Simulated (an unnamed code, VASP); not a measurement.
# AlP: VASP beside the unnamed code

Aim: how closely do two programs agree when they are given the same cell, functional and k mesh? The cell is taken from a series of runs on this material, whose earlier steps may have relaxed, scaled, displaced or heated it; both programs get it as it stands.

Main program and level: unnamed code; plane waves, with VASP 6.6.1 beside it; PBE.

### Step 1. The starting structure

It takes space group F-43m (No. 216, cubic). The conventional cell has a = 5.505 Å, b = 5.505 Å, c = 5.505 Å, α = 90.00°, β = 90.00°, γ = 90.00°. Al has 4 P at 2.38 Å nearest. Nearest to P lie 4 Al at 2.38 Å. Farther neighbours are not listed.

As a file:

```cif
data_structure
_symmetry_space_group_name_H-M 'P 1'
_symmetry_Int_Tables_number 1
_cell_length_a 3.8929
_cell_length_b 3.8929
_cell_length_c 3.8929
_cell_angle_alpha 60.000
_cell_angle_beta 60.000
_cell_angle_gamma 60.000
_cell_volume 41.72
loop_
_atom_site_label
_atom_site_type_symbol
_atom_site_fract_x
_atom_site_fract_y
_atom_site_fract_z
_atom_site_occupancy
Al1 Al 0.00000 0.00000 0.00000 1
P2 P 0.25000 0.25000 0.25000 1
```

### Step 2. VASP: zone-centre phonons, PBE

Second derivatives magnify differences that forces hide, and they need a tight electronic threshold.

Lines of VASP's logs that name or quote its potential files are left out.

The input, INCAR:

```
SYSTEM = AlP
PREC = Accurate
ENCUT = 500
EDIFF = 1E-08
NELM = 120
ISMEAR = 0
SIGMA = 0.01
LREAL = .FALSE.
ALGO = Normal
GGA = PE
NBANDS = 10
LORBIT = 11
LWAVE = .FALSE.
LCHARG = .FALSE.
ISIF = 2
IBRION = 8
LEPSILON = .TRUE.
LASPH = .TRUE.
GGA_COMPAT = .FALSE.
EFERMI = MIDGAP
KPAR = 2
```

The input, POSCAR:

```
AlP
1.0
   -2.7527087604      0.0000000000      2.7527087604
    0.0000000000      2.7527087604      2.7527087604
   -2.7527087604      2.7527087604      0.0000000000
Al P
1 1
Direct
    0.0000000000      0.0000000000      0.0000000000
    0.2500000000      0.2500000000      0.2500000000
```

The input, KPOINTS:

```
Automatic mesh
0
Gamma
8 8 8
0 0 0
```

Potentials, in the order of the species: Al and P (PBE family, release 64).

Started as:

```sh
$ mpirun -np 2 vasp_std
```

Numbers of over 12 decimals in the logs are rounded to 6 here.

The program printed:

```text
[banner, memory and clock lines left out]
running    2 mpi-ranks, on    1 nodes
 distrk:  each k-point on    1 cores,    2 groups
 distr:  one band on    1 cores,    1 groups

 POSCAR found type information on POSCAR AlP
 POSCAR found :  2 types and       2 ions
 LDA part: xc-table for (Slater+PW92), standard interpolation
 POSCAR, INCAR and KPOINTS ok, starting setup
 FFT: planning ... GRIDC
 FFT: planning ... GRID_SOFT
 FFT: planning ... GRID
 WAVECAR not read
 entering main loop
       N       E                     dE             d eps       ncg     rms          rms(c)
DAV:   1     0.118047387136E+02    0.11805E+02   -0.30502E+03   580   0.586E+02
DAV:   2    -0.985855136234E+01   -0.21663E+02   -0.20855E+02   762   0.899E+01
DAV:   3    -0.107117556235E+02   -0.85320E+00   -0.85201E+00   756   0.183E+01
DAV:   4    -0.107186930034E+02   -0.69374E-02   -0.69369E-02   710   0.193E+00
DAV:   5    -0.107188047799E+02   -0.11178E-03   -0.11178E-03   746   0.227E-01    0.441E+00
DAV:   6    -0.104163665496E+02    0.30244E+00   -0.65570E-01   614   0.320E+00    0.280E+00
DAV:   7    -0.103762277776E+02    0.40139E-01   -0.21702E-01   722   0.202E+00    0.142E+00
DAV:   8    -0.103766636877E+02   -0.43591E-03   -0.15312E-02   658   0.649E-01    0.236E-01
DAV:   9    -0.103765983991E+02    0.65289E-04   -0.70722E-04   646   0.158E-01    0.994E-02
DAV:  10    -0.103767727870E+02   -0.17439E-03   -0.27869E-04   636   0.952E-02    0.157E-02
DAV:  11    -0.103767740734E+02   -0.12864E-05   -0.30555E-05   788   0.249E-02    0.904E-03
DAV:  12    -0.103767747892E+02   -0.71588E-06   -0.14326E-06   658   0.794E-03    0.473E-03
DAV:  13    -0.103767751580E+02   -0.36877E-06   -0.70921E-07   632   0.414E-03    0.193E-03
DAV:  14    -0.103767751171E+02    0.40942E-07   -0.22916E-08   686   0.881E-04    0.128E-03
DAV:  15    -0.103767750954E+02    0.21683E-07   -0.40219E-09   350   0.336E-04    0.387E-04
DAV:  16    -0.103767750892E+02    0.61705E-08   -0.91010E-10   306   0.166E-04
   1 F= -.10376775E+02 E0= -.10376775E+02  d E =0.000000E+00
 Linear response reoptimize wavefunctions to high precision
DAV:   1    -0.103767750893E+02   -0.62641E-10   -0.10860E-10   372   0.673E-05
 Linear response G [H, r] |phi>, progress :
  Direction:   1
       N       E                     dE             d eps       ncg     rms
RMM:   1    -0.435669321555E+02   -0.43567E+02   -0.53054E+01  1456   0.428E+01
RMM:   2    -0.334160464200E+02    0.10151E+02   -0.32876E+00   962   0.114E+01
RMM:   3    -0.334259364327E+02   -0.98900E-02   -0.76353E-02   963   0.194E+00
RMM:   4    -0.334270064854E+02   -0.10701E-02   -0.79776E-04  1004   0.327E-01
RMM:   5    -0.334271389969E+02   -0.13251E-03    0.17479E-04  1004   0.618E-02
RMM:   6    -0.334271629942E+02   -0.23997E-04    0.30580E-05  1048   0.135E-02
RMM:   7    -0.334271660175E+02   -0.30233E-05    0.58239E-06  1024   0.313E-03
RMM:   8    -0.334271666035E+02   -0.58604E-06    0.53045E-07  1103   0.829E-04
RMM:   9    -0.334271666224E+02   -0.18923E-07    0.24426E-05   950   0.267E-04
RMM:  10    -0.334271666088E+02    0.13670E-07   -0.39373E-06   709   0.130E-04
RMM:  11    -0.334271665539E+02    0.54817E-07    0.48049E-08   591   0.991E-05
RMM:  12    -0.334271665542E+02   -0.26918E-09    0.13283E-06   506   0.943E-05
RMM:  13    -0.334271665542E+02   -0.40274E-10   -0.17122E-06   442   0.941E-05
RMM:  14    -0.334271665543E+02   -0.29104E-10   -0.94080E-07   392   0.940E-05
 Linear response G [H, r] |phi>, progress :
  Direction:   2
       N       E                     dE             d eps       ncg     rms
RMM:   1    -0.444794695370E+02   -0.44479E+02   -0.32104E+01  1480   0.442E+01
RMM:   2    -0.325075458743E+02    0.11972E+02   -0.42173E+00   963   0.123E+01
RMM:   3    -0.324950778834E+02    0.12468E-01   -0.10330E-01   965   0.215E+00
RMM:   4    -0.324958251229E+02   -0.74724E-03   -0.10746E-03  1002   0.353E-01
RMM:   5    -0.324959657076E+02   -0.14058E-03    0.16708E-04  1004   0.662E-02
RMM:   6    -0.324959903444E+02   -0.24637E-04    0.30660E-05  1034   0.145E-02
RMM:   7    -0.324959934570E+02   -0.31125E-05    0.52898E-06  1028   0.334E-03
RMM:   8    -0.324959940695E+02   -0.61259E-06   -0.55151E-06  1095   0.868E-04
RMM:   9    -0.324959940781E+02   -0.86007E-08   -0.23473E-05   965   0.251E-04
RMM:  10    -0.324959941001E+02   -0.21950E-07   -0.10498E-06   732   0.101E-04
RMM:  11    -0.324959941063E+02   -0.61717E-08    0.53157E-08   579   0.671E-05
 Linear response G [H, r] |phi>, progress :
  Direction:   3
       N       E                     dE             d eps       ncg     rms
RMM:   1    -0.244616805491E+02   -0.24462E+02    0.13996E+02  1403   0.419E+01
RMM:   2    -0.208467553581E+02    0.36149E+01   -0.38097E+00   938   0.110E+01
RMM:   3    -0.208085360897E+02    0.38219E-01   -0.12946E-01   944   0.208E+00
RMM:   4    -0.208075258023E+02    0.10103E-02   -0.26698E-03   984   0.349E-01
RMM:   5    -0.208075543114E+02   -0.28509E-04   -0.12225E-04   987   0.673E-02
[...]
RMM:  13    -0.208075562388E+02    0.10782E-09    0.10875E-06   398   0.947E-05
RMM:  14    -0.208075562388E+02    0.75318E-12    0.13226E-06   347   0.946E-05
 Linear response to external field (no local field effect), progress :
  Direction:   1
       N       E                     dE             d eps       ncg     rms          rms(c)
[...]
RMM:   8    -0.931444641178E+00   -0.31661E-04   -0.90173E-07  3349   0.416E-03    0.811E-04
RMM:   9    -0.931495992801E+00   -0.51352E-04   -0.24294E-07  3163   0.257E-03    0.112E-03
RMM:  10    -0.931491840467E+00    0.41523E-05   -0.29990E-08  3403   0.492E-04    0.333E-04
RMM:  11    -0.931489455023E+00    0.23854E-05    0.62236E-08  3175   0.208E-04    0.525E-05
RMM:  12    -0.931491198786E+00   -0.17438E-05    0.37733E-07  2466   0.556E-05    0.509E-06
 change of polarisation eV/A/(eV/A) component  1 :     1.695    -0.495    -0.276
 dielectric tensor                  component  1 :     8.353    -2.148    -1.197
 Linear response to external field, progress :
  Direction:   2
       N       E                     dE             d eps       ncg     rms          rms(c)
RMM:   1    -0.893585547632E+00   -0.89359E+00   -0.36902E+00  4318   0.332E+00
RMM:   2    -0.920641608785E+00   -0.27056E-01   -0.13907E-02  3103   0.680E-01    0.146E+00
RMM:   3    -0.872104874890E+00    0.48537E-01   -0.43037E-02  3065   0.933E-01    0.778E-01
RMM:   4    -0.903574370843E+00   -0.31469E-01   -0.29402E-02  3123   0.816E-01    0.231E-01
RMM:   5    -0.929908548070E+00   -0.26334E-01   -0.14131E-03  3077   0.243E-01    0.594E-02
RMM:   6    -0.930099603795E+00   -0.19106E-03   -0.47527E-05  3223   0.370E-02    0.382E-02
RMM:   7    -0.931412861321E+00   -0.13133E-02   -0.29120E-05  3093   0.330E-02    0.553E-03
RMM:   8    -0.931444502313E+00   -0.31641E-04   -0.89792E-07  3344   0.416E-03    0.811E-04
RMM:   9    -0.931495851325E+00   -0.51349E-04   -0.23091E-07  3174   0.256E-03    0.112E-03
RMM:  10    -0.931491704142E+00    0.41472E-05    0.12451E-08  3404   0.492E-04    0.333E-04
RMM:  11    -0.931489309487E+00    0.23947E-05    0.92931E-08  3177   0.208E-04    0.522E-05
RMM:  12    -0.931491055694E+00   -0.17462E-05    0.16040E-07  2460   0.557E-05    0.509E-06
 change of polarisation eV/A/(eV/A) component  2 :    -0.520     1.695     0.290
 dielectric tensor                  component  2 :    -2.257     8.353     1.259
 Linear response to external field, progress :
  Direction:   3
       N       E                     dE             d eps       ncg     rms          rms(c)
RMM:   1    -0.893577358362E+00   -0.89358E+00   -0.36901E+00  4314   0.332E+00
RMM:   2    -0.920641292949E+00   -0.27064E-01   -0.13918E-02  3103   0.680E-01    0.146E+00
RMM:   3    -0.872104590101E+00    0.48537E-01   -0.43048E-02  3065   0.933E-01    0.778E-01
RMM:   4    -0.903574572977E+00   -0.31470E-01   -0.29407E-02  3124   0.816E-01    0.231E-01
RMM:   5    -0.929909000058E+00   -0.26334E-01   -0.14129E-03  3077   0.243E-01    0.594E-02
RMM:   6    -0.930099807281E+00   -0.19081E-03   -0.47517E-05  3226   0.370E-02    0.382E-02
RMM:   7    -0.931412984881E+00   -0.13132E-02   -0.29147E-05  3088   0.330E-02    0.553E-03
RMM:   8    -0.931444654950E+00   -0.31670E-04   -0.90576E-07  3346   0.416E-03    0.811E-04
RMM:   9    -0.931496018219E+00   -0.51363E-04   -0.25626E-07  3161   0.257E-03    0.112E-03
RMM:  10    -0.931491860409E+00    0.41578E-05   -0.81615E-08  3414   0.492E-04    0.333E-04
RMM:  11    -0.931489473833E+00    0.23866E-05   -0.13644E-07  3162   0.208E-04    0.525E-05
RMM:  12    -0.931491219227E+00   -0.17454E-05   -0.35751E-07  2463   0.556E-05    0.509E-06
 change of polarisation eV/A/(eV/A) component  3 :    -0.417     0.394     1.695
 dielectric tensor                  component  3 :    -1.808     1.710     8.353
 Linear response DOF=           2
 Linear response progress:
  Degree of freedom:   1/  2
       N       E                     dE             d eps       ncg     rms          rms(c)
RMM:   1    -0.707376736665E-02   -0.70738E-02   -0.30703E-04  4586   0.573E-01
RMM:   2    -0.589769839328E-02    0.11761E-02   -0.40952E-04  2959   0.139E-01    0.636E-02
RMM:   3    -0.582854127542E-02    0.69157E-04    0.11443E-06  3097   0.343E-02    0.387E-02
RMM:   4    -0.579256407212E-02    0.35977E-04    0.17048E-05  2948   0.333E-02    0.578E-03
RMM:   5    -0.577912511611E-02    0.13439E-04    0.24909E-06  3128   0.834E-03    0.107E-03
RMM:   6    -0.577478702619E-02    0.43381E-05    0.90055E-07  3183   0.180E-03    0.583E-04
RMM:   7    -0.577260030252E-02    0.21867E-05    0.89081E-07  3127   0.776E-04    0.131E-04
RMM:   8    -0.577246954693E-02    0.13076E-06   -0.11753E-07  3205   0.224E-04    0.405E-05
RMM:   9    -0.577249765147E-02   -0.28105E-07   -0.16554E-08  3245   0.707E-05    0.102E-05
RMM:  10    -0.577248129015E-02    0.16361E-07   -0.53467E-08  3328   0.192E-05    0.447E-06
RMM:  11    -0.577247883038E-02    0.24598E-08   -0.34756E-08  3326   0.671E-06    0.766E-07
 first order change of Fermi-energy   0.91062E+00
 force on displaced ion       1 direction 1 :  -9.644  -0.000  -0.000
 Born effective charge ion    1 direction 1 :   2.238   0.000   0.000
 Linear response progress:
  Degree of freedom:   2/  2
       N       E                     dE             d eps       ncg     rms          rms(c)
RMM:   1    -0.497557639826E-01   -0.49756E-01    0.44602E-02  4417   0.146E+00
RMM:   2    -0.486820366559E-01    0.10737E-02   -0.65981E-04  2966   0.212E-01    0.111E-01
RMM:   3    -0.490274441181E-01   -0.34541E-03   -0.88410E-05  3028   0.574E-02    0.601E-02
RMM:   4    -0.495547594089E-01   -0.52732E-03   -0.83235E-05  3028   0.453E-02    0.144E-02
RMM:   5    -0.495708225090E-01   -0.16063E-04   -0.20787E-06  3148   0.143E-02    0.626E-03
RMM:   6    -0.495706561394E-01    0.16637E-06   -0.10375E-07  3226   0.182E-03    0.528E-03
RMM:   7    -0.495715099573E-01   -0.85382E-06   -0.10998E-07  3128   0.158E-03    0.374E-04
RMM:   8    -0.495708726734E-01    0.63728E-06   -0.17351E-07  3272   0.200E-04    0.179E-04
RMM:   9    -0.495706303772E-01    0.24230E-06   -0.23451E-07  3189   0.117E-04    0.593E-05
RMM:  10    -0.495707564526E-01   -0.12608E-06   -0.21824E-07  3384   0.204E-05    0.110E-05
RMM:  11    -0.495707727660E-01   -0.16313E-07   -0.18910E-07  3320   0.102E-05    0.173E-06
RMM:  12    -0.495707726139E-01    0.15211E-09   -0.18284E-07  3131   0.479E-06    0.137E-06
RMM:  13    -0.495707729327E-01   -0.31884E-09   -0.19514E-07  2128   0.411E-06    0.307E-07
RMM:  14    -0.495707729182E-01    0.14495E-10   -0.19482E-07  1235   0.395E-06    0.544E-08
 first order change of Fermi-energy  -0.91130E+00
 force on displaced ion       2 direction 1 :  -9.652  -0.000  -0.000
 Born effective charge ion    2 direction 1 :  -2.285   0.000   0.000
 Born effective charges drift removed
 Linear response finished
```

OUTCAR, selected parts (step 2):

```text
ion  position               nearest neighbor table
   1  0.000  0.000  0.000-   2 2.38   2 2.38   2 2.38   2 2.38
   2  0.250  0.250  0.250-   1 2.38   1 2.38   1 2.38   1 2.38

  LATTYP: Found a face centered cubic cell.
 ALAT       =     5.5054175208

 Subroutine GETGRP returns: Found 24 space group operations
 (whereof 24 operations were pure point group operations)

The static configuration has the point symmetry T_d .

 Found     29 irreducible k-points:

   k-points           NKPTS =     29   k-points in BZ     NKDIM =     29   number of bands    NBANDS=     10

   dimension x,y,z NGX =    28 NGY =   28 NGZ =   28
   dimension x,y,z NGXF=    56 NGYF=   56 NGZF=   56

   ENCUT  =  500.0 eV  36.75 Ry    6.06 a.u.   7.10  7.10  7.10*2*pi/ulx,y,z

   NELECT =       8.0000    total number of electrons

 k-points in reciprocal lattice and weights: Automatic mesh
   0.00000000  0.00000000  0.00000000       0.002
   0.12500000  0.00000000  0.00000000       0.016
   0.25000000  0.00000000  0.00000000       0.016
   0.37500000  0.00000000  0.00000000       0.016
   0.50000000  0.00000000  0.00000000       0.008
   0.12500000  0.12500000  0.00000000       0.012
   0.25000000  0.12500000  0.00000000       0.047
   0.37500000  0.12500000  0.00000000       0.047
   0.50000000  0.12500000  0.00000000       0.047
[...]
-0.37500000  0.50000000  0.12500000       0.023
  -0.25000000  0.50000000  0.25000000       0.012

 average (electrostatic) potential at core
       1 -75.3241       2 -82.8105

  Total        0.0027467      0.0027467      0.0027467      0.0000000      0.0000000      0.0000000
  in kB        0.1054914      0.1054914      0.1054914      0.0000000      0.0000000      0.0000000
  external PRESSURE =       0.1054914 kB  Pullay stress =       0.0000000 kB

  energy-cutoff  :      500.00
  volume of cell :       41.72
      direct lattice vectors                 reciprocal lattice vectors
    -2.752708760  0.000000000  2.752708760    -0.181639266 -0.181639266  0.181639266
     0.000000000  2.752708760  2.752708760     0.181639266  0.181639266  0.181639266
    -2.752708760  2.752708760  0.000000000    -0.181639266  0.181639266 -0.181639266

 POSITION                                       TOTAL-FORCE (eV/Angst)
 -----------------------------------------------------------------------------------
      0.00000      0.00000      0.00000        -0.000000      0.000000      0.000000
     -1.37635      1.37635      1.37635         0.000000     -0.000000     -0.000000
 -----------------------------------------------------------------------------------
    total drift:                                0.000000     -0.000000      0.000000

 MACROSCOPIC STATIC DIELECTRIC TENSOR (including local field effects in DFT)
 ------------------------------------------------------
           8.352702    -0.000000    -0.000000
           0.000000     8.352702     0.000000
           0.000000    -0.000000     8.352702
 ------------------------------------------------------

 PIEZOELECTRIC TENSOR (including local field effects)  for field in x, y, z        (C/m^2)
          XX          YY          ZZ          XY          YZ          ZX
  --------------------------------------------------------------------------------
  x    -0.00000    -0.00000    -0.00000     0.00000     0.68639     0.00000
  y    -0.00000     0.00000    -0.00000     0.00000     0.00000     0.68639
  z    -0.00000    -0.00000     0.00000     0.68639     0.00000     0.00000

 BORN EFFECTIVE CHARGES (including local field effects) (in |e|, cummulative output)
 ---------------------------------------------------------------------------------
 ion    1
    1     2.25987    -0.00000    -0.00000
    2     0.00000     2.25987    -0.00000
    3    -0.00000     0.00000     2.25987
 ion    2
    1    -2.25987     0.00000     0.00000
    2    -0.00000    -2.25987     0.00000
    3     0.00000     0.00000    -2.25987

 Eigenvectors and eigenvalues of the dynamical matrix
 ----------------------------------------------------

   1 f  =   12.787286 THz    80.344891 2PiTHz  426.537965 cm-1    52.883944 meV
             X         Y         Z           dx          dy          dz
      0.000000  0.000000  0.000000     0.000000    0.730920    0.000000
     -1.376354  1.376354  1.376354     0.000000   -0.682463    0.000000

   2 f  =   12.787286 THz    80.344891 2PiTHz  426.537965 cm-1    52.883944 meV
             X         Y         Z           dx          dy          dz
      0.000000  0.000000  0.000000     0.730920    0.000000    0.000000
     -1.376354  1.376354  1.376354    -0.682463    0.000000    0.000000

   3 f  =   12.787286 THz    80.344891 2PiTHz  426.537965 cm-1    52.883944 meV
             X         Y         Z           dx          dy          dz
      0.000000  0.000000  0.000000     0.000000    0.000000    0.730920
     -1.376354  1.376354  1.376354     0.000000    0.000000   -0.682463

   4 f/i=    0.002623 THz     0.016481 2PiTHz    0.087496 cm-1     0.010848 meV
             X         Y         Z           dx          dy          dz
      0.000000  0.000000  0.000000    -0.682463    0.000000    0.000000
     -1.376354  1.376354  1.376354    -0.730920    0.000000    0.000000

   5 f/i=    0.002623 THz     0.016481 2PiTHz    0.087496 cm-1     0.010848 meV
             X         Y         Z           dx          dy          dz
      0.000000  0.000000  0.000000     0.000000   -0.682463    0.000000
     -1.376354  1.376354  1.376354     0.000000   -0.730920    0.000000

   6 f/i=    0.002623 THz     0.016481 2PiTHz    0.087496 cm-1     0.010848 meV
             X         Y         Z           dx          dy          dz
      0.000000  0.000000  0.000000     0.000000    0.000000   -0.682463
     -1.376354  1.376354  1.376354     0.000000    0.000000   -0.730920

 MACROSCOPIC STATIC DIELECTRIC TENSOR IONIC CONTRIBUTION
 ------------------------------------------------------
           2.296090    -0.000000    -0.000000
          -0.000000     2.296090    -0.000000
          -0.000000    -0.000000     2.296090
 ------------------------------------------------------

 ELASTIC MODULI CONTR FROM IONIC RELAXATION (kBar)
 Direction    XX          YY          ZZ          XY          YZ          ZX
 --------------------------------------------------------------------------------
 XX          -0.0000      0.0000     -0.0000      0.0000      0.0000      0.0000
 YY           0.0000     -0.0000      0.0000      0.0000     -0.0000     -0.0000
 ZZ          -0.0000      0.0000     -0.0000     -0.0000     -0.0000      0.0000
 XY           0.0000      0.0000     -0.0000   -219.3016      0.0000     -0.0000
 YZ           0.0000     -0.0000     -0.0000      0.0000   -219.3016      0.0000
 ZX           0.0000     -0.0000      0.0000     -0.0000      0.0000   -219.3016
 --------------------------------------------------------------------------------

 PIEZOELECTRIC TENSOR IONIC CONTR  for field in x, y, z        (C/m^2)
          XX          YY          ZZ          XY          YZ          ZX
  --------------------------------------------------------------------------------
  x     0.00000    -0.00000    -0.00000     0.00000    -0.66771    -0.00000
  y     0.00000    -0.00000     0.00000     0.00000     0.00000    -0.66771
  z     0.00000     0.00000    -0.00000    -0.66771    -0.00000    -0.00000
```

[end of part 1 of 2]

[Lines on the potential files, build, host, timing and source positions are cut from VASP's logs without a mark.]

[Logs are printed without paths, hosts, clocks, repeated set-up lines and the standing remarks that a program may print on its own settings, such as how far it seeks lower states.]

[Hosts, paths, dates, database ids (printed as entryN), source tags and the programs' standing remarks are cut or masked in the printed files.]

[VASP runs that did not converge can be left out without a line of their own.]
